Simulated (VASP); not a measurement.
# BeNi (Pm-3m) in VASP: further runs

BeNi is run at these levels: PBEsol; tasks: vibrations by perturbation theory.

All numbers are computed with VASP 6.6.1; they aren't measurements. Logs are shortened: lines on timing, memory, paths and dates and some standing lists are left out, and cuts for length are marked.

### Step 1. The cell of the first run

It takes space group Pm-3m (No. 221, cubic). The conventional cell has a = 2.566 Å, b = 2.566 Å, c = 2.566 Å, α = 90.00°, β = 90.00°, γ = 90.00°. Within 2.9 Å of Be (site symmetry m-3m) lie 8 Ni at 2.22 Å and 6 Be at 2.57 Å. Within 2.9 Å of Ni (site symmetry m-3m) lie 8 Be at 2.22 Å and 6 Ni at 2.57 Å.

### Step 2. Vibrations by perturbation theory, PBEsol (8.45 Å³/atom)

INCAR

```
SYSTEM = BeNi
  PREC = Accurate
  ENCUT = 520
  EDIFF = 1E-8
  ISMEAR = -1
  SIGMA = 0.05
  LREAL = .FALSE.
  LASPH = .TRUE.
  NELM = 100
  ALGO = Normal
  ISIF = 2
  LWAVE = .FALSE.
  LCHARG = .FALSE.
  GGA = PS
  NBANDS = 13
  IBRION = 8
  NSW = 1
```

KPOINTS

```
Automatic mesh
0
G
  16 16 16
  0 0 0
```

POSCAR

```
BeNi
1.0
    2.5659647247      0.0000000000      0.0000000000
    0.0000000000      2.5659647247      0.0000000000
    0.0000000000      0.0000000000      2.5659647247
Be Ni
1 1
Direct
    0.0000000000      0.0000000000      0.0000000000
    0.5000000000      0.5000000000      0.5000000000
```

Potentials or basis: VASP PAW PBE potentials, release 64 (Be, Ni).

On the command line:

```
$ cat potpaw_PBE.64/Be/POTCAR potpaw_PBE.64/Ni/POTCAR > POTCAR
$ mpirun -np 1 vasp_std > vasp.out
```

OUTCAR:

```text
SYSTEM = BeNi
   PREC = Accurate
   ENCUT = 520
   EDIFF = 1E-8
   ISMEAR = -1
   LREAL = .FALSE.
   LASPH = .TRUE.
   NELM = 100
   ISIF = 2
   GGA = PS
   IBRION = 8
   NSW = 1

 ion  position               nearest neighbor table
   1  0.000  0.000  0.000-   2 2.22   2 2.22   2 2.22   2 2.22   2 2.22   2 2.22   2 2.22   2 2.22

   2  0.500  0.500  0.500-   1 2.22   1 2.22   1 2.22   1 2.22   1 2.22   1 2.22   1 2.22   1 2.22

  LATTYP: Found a simple cubic cell.
 ALAT       =     2.5659647247

  Lattice vectors:

 A1 = (   2.5659647247,   0.0000000000,   0.0000000000)
 A2 = (   0.0000000000,   2.5659647247,   0.0000000000)
 A3 = (   0.0000000000,   0.0000000000,   2.5659647247)

Analysis of symmetry for initial positions (statically):
=====================================================================
 Subroutine PRICEL returns:
 Original cell was already a primitive cell.

 Routine SETGRP: Setting up the symmetry group for a
 simple cubic supercell.

 Subroutine GETGRP returns: Found 48 space group operations
 (whereof 48 operations were pure point group operations)
 out of a pool of 48 trial point group operations.

The static configuration has the point symmetry O_h .

Analysis of symmetry for dynamics (positions and initial velocities):
=====================================================================
 Subroutine PRICEL returns:
 Original cell was already a primitive cell.

 Routine SETGRP: Setting up the symmetry group for a
 simple cubic supercell.

 Subroutine GETGRP returns: Found 48 space group operations
 (whereof 48 operations were pure point group operations)
 out of a pool of 48 trial point group operations.

The dynamic configuration has the point symmetry O_h .

 Subroutine INISYM returns: Found 48 space group operations
 (whereof 48 operations are pure point group operations),
 and found     1 'primitive' translations

----------------------------------------------------------------------------------------

                                     Primitive cell

  volume of cell :      16.8948

  direct lattice vectors                    reciprocal lattice vectors
     2.565964725  0.000000000  0.000000000     0.389716971  0.000000000  0.000000000
     0.000000000  2.565964725  0.000000000     0.000000000  0.389716971  0.000000000
     0.000000000  0.000000000  2.565964725     0.000000000  0.000000000  0.389716971

  length of vectors
     2.565964725  2.565964725  2.565964725     0.389716971  0.389716971  0.389716971

  position of ions in fractional coordinates (direct lattice)
     0.000000000  0.000000000  0.000000000
     0.500000000  0.500000000  0.500000000

  ion indices of the primitive-cell ions
   primitive index   ion index
                 1           1
                 2           2

----------------------------------------------------------------------------------------

 KPOINTS: Automatic mesh

Automatic generation of k-mesh.
 Grid dimensions read from file:
 generate k-points for:   16   16   16

 Generating k-lattice:

  Cartesian coordinates                     Fractional coordinates (reciprocal lattice)
     0.024357311  0.000000000  0.000000000     0.062500000  0.000000000  0.000000000
     0.000000000  0.024357311  0.000000000     0.000000000  0.062500000  0.000000000
     0.000000000  0.000000000  0.024357311     0.000000000  0.000000000  0.062500000

  Length of vectors
     0.024357311  0.024357311  0.024357311

  Shift w.r.t. Gamma in fractional coordinates (k-lattice)
     0.000000000  0.000000000  0.000000000

 Subroutine IBZKPT returns following result:
 ===========================================

 Found    165 irreducible k-points:

 Following reciprocal coordinates:
[... 83 lines left out ...]

 number of electron      12.0000015 magnetization

 Free energy of the ion-electron system (eV)
  ---------------------------------------------------
  ext. energy  EPLUGINS =         0.00000000
  ---------------------------------------------------
  free energy    TOTEN  =       -11.11517025 eV

  energy without entropy =      -11.10743211  energy(sigma->0) =      -11.11130118

 E-fermi :   9.4828     XC(G=0): -12.7582

 val. band max:        9.4783192999   @ k =   0.5000   0.1250   0.0625
 cond. band min:       9.4831602928   @ k =   0.5000   0.0625   0.0625
 fundamental gap:      0.0048409929
 Fermi energy:         9.4828217026

 k-point     1 :       0.0000    0.0000    0.0000
  band No.  band energies     occupation
      1      -1.1605      2.00000
      2       5.6912      2.00000
      3       5.6912      2.00000
      4       8.1046      2.00000
      5       8.1046      2.00000
      6       8.1046      2.00000
      7      16.5694      0.00000
      8      16.5694      0.00000
      9      16.5694      0.00000
     10      24.0232      0.00000
     11      24.0232      0.00000
     12      30.9316      0.00000
     13      38.4294      0.00000
[... 354 lines left out ...]
  band No.  band energies     occupation
      1       2.8268      2.00000
      2       4.4237      2.00000
      3       6.2532      2.00000
      4       7.0789      2.00000
      5       7.0795      2.00000
      6       8.0737      2.00000
      7       9.4716      1.11202
      8      19.5786      0.00000
      9      21.4572      0.00000
     10      23.0544      0.00000
     11      26.8465      0.00000
     12      27.1719      0.00000
     13      30.0955      0.00000

 [... further k-points ...]

------------------------ aborting loop because EDIFF is reached ----------------------------------------

  FORCE on cell =-STRESS in cart. coord.  units (eV):
  Direction    XX          YY          ZZ          XY          YZ          ZX
  --------------------------------------------------------------------------------------
  -------------------------------------------------------------------------------------
  Total        0.4652998      0.4652998      0.4652998      0.0000000      0.0000000      0.0000000
  in kB       44.1256745     44.1256745     44.1256745      0.0000000      0.0000000      0.0000000
  external PRESSURE =      44.1256745 kB  Pullay stress =       0.0000000 kB

 VOLUME and BASIS-vectors are now :
 -----------------------------------------------------------------------------
  energy-cutoff  :      520.00
  volume of cell :       16.89
      direct lattice vectors                 reciprocal lattice vectors
     2.565964725  0.000000000  0.000000000     0.389716971  0.000000000  0.000000000
     0.000000000  2.565964725  0.000000000     0.000000000  0.389716971  0.000000000
     0.000000000  0.000000000  2.565964725     0.000000000  0.000000000  0.389716971

 POSITION                                       TOTAL-FORCE (eV/Angst)
 -----------------------------------------------------------------------------------
      0.00000      0.00000      0.00000         0.000000      0.000000      0.000000
      1.28298      1.28298      1.28298         0.000000      0.000000      0.000000
 -----------------------------------------------------------------------------------
    total drift:                               -0.000000      0.000000     -0.000000

  FREE ENERGIE OF THE ION-ELECTRON SYSTEM (eV)
  ---------------------------------------------------
  free  energy   TOTEN  =       -11.1151702512 eV

  energy  without entropy=      -11.1074321066  energy(sigma->0) =      -11.11130118

[... ionic steps 2 to 3 ...]

--------------------------------------- Ionic step        4  -------------------------------------------

------------------------ aborting loop because EDIFF is reached ----------------------------------------

[... ionic steps 5 to 6 ...]

--------------------------------------- Ionic step        7  -------------------------------------------

 Free energy of the ion-electron system (eV)
  ---------------------------------------------------
  ---------------------------------------------------
  free energy    TOTEN  =        -0.18121707 eV

  energy without entropy =       -0.18121707

------------------------ aborting loop because EDIFF is reached ----------------------------------------

 INTERNAL STRAIN TENSOR  FOR ION    2  DIRECTION 1   (eV/Angst):
 -----------------------------------------------------------------------------
     0.02971  0.00000  0.00000
     0.00000  0.00479  0.00000
     0.00000  0.00000  0.00479

 INTERNAL STRAIN TENSOR FOR ION    2 for displacements in x,y,z  (eV/Angst):
          X           Y           Z          XY          YZ          ZX
  --------------------------------------------------------------------------------
  x     0.00000     0.00000     0.00000     0.00000     0.00000     0.00000
  y     0.00000     0.00000     0.00000     0.00000     0.00000     0.00000
  z     0.00000     0.00000     0.00000     0.00000     0.00000     0.00000

 SECOND DERIVATIVES (NOT SYMMETRIZED)
 ------------------------------------
               1X          1Y          1Z          2X          2Y          2Z
  1X    -7.664733   -0.000000    0.000000    7.664733    0.000000    0.000000
  1Y    -0.000000   -7.664733    0.000000    0.000000    7.664733   -0.000000
  1Z    -0.000000   -0.000000   -7.664733    0.000000    0.000000    7.664733
  2X     7.687621    0.000000    0.000000   -7.687621   -0.000000   -0.000000
  2Y     0.000000    7.687621   -0.000000   -0.000000   -7.687621    0.000000
  2Z     0.000000    0.000000    7.687621   -0.000000   -0.000000   -7.687621

 Eigenvectors and eigenvalues of the dynamical matrix
 ----------------------------------------------------

   1 f  =   15.487197 THz    97.308928 2PiTHz  516.597281 cm-1    64.049871 meV
             X         Y         Z           dx          dy          dz
      0.000000  0.000000  0.000000     0.930876    0.000028   -0.000000
      1.282982  1.282982  1.282982    -0.365336   -0.000011    0.000000
[... 21 lines left out ...]
   6 f/i=    0.007852 THz     0.049337 2PiTHz    0.261920 cm-1     0.032474 meV
             X         Y         Z           dx          dy          dz
      0.000000  0.000000  0.000000     0.364850    0.018843    0.000000
      1.282982  1.282982  1.282982     0.929637    0.048012    0.000000

--------------------------------------------------------------------------------------------------------

 ELASTIC MODULI CONTR FROM IONIC RELAXATION (kBar)
 Direction    XX          YY          ZZ          XY          YZ          ZX
 --------------------------------------------------------------------------------
 XX           0.0000      0.0000      0.0000      0.0000      0.0000      0.0000
 YY           0.0000      0.0000      0.0000      0.0000      0.0000      0.0000
 ZZ           0.0000      0.0000      0.0000      0.0000      0.0000      0.0000
 XY           0.0000      0.0000      0.0000      0.0000      0.0000      0.0000
 YZ           0.0000      0.0000      0.0000      0.0000      0.0000      0.0000
 ZX           0.0000      0.0000      0.0000      0.0000      0.0000      0.0000
 --------------------------------------------------------------------------------
```

It took 4.9 min on 1 thread of Intel Xeon 8259CL, shared host; peak memory 0.34 GiB.

Results:

| Item | Value |
| --- | --- |
| Highest phonon frequency at Γ | 517 cm⁻¹ |

Phonon frequencies in cm⁻¹ (negative: imaginary):
| q point | frequencies |
| --- | --- |
| (0.000, 0.000, 0.000) | 0 0 0 517 517 517 |

Caveat: the cell stands under pressure or tension, which shifts response properties; the PAW data sets were made with another functional, which shifts forces and pressure a little. Spin polarisation is off, so any magnetic state and its effect on volume and gap are missing.

(Part 1 of 3 ends here.)
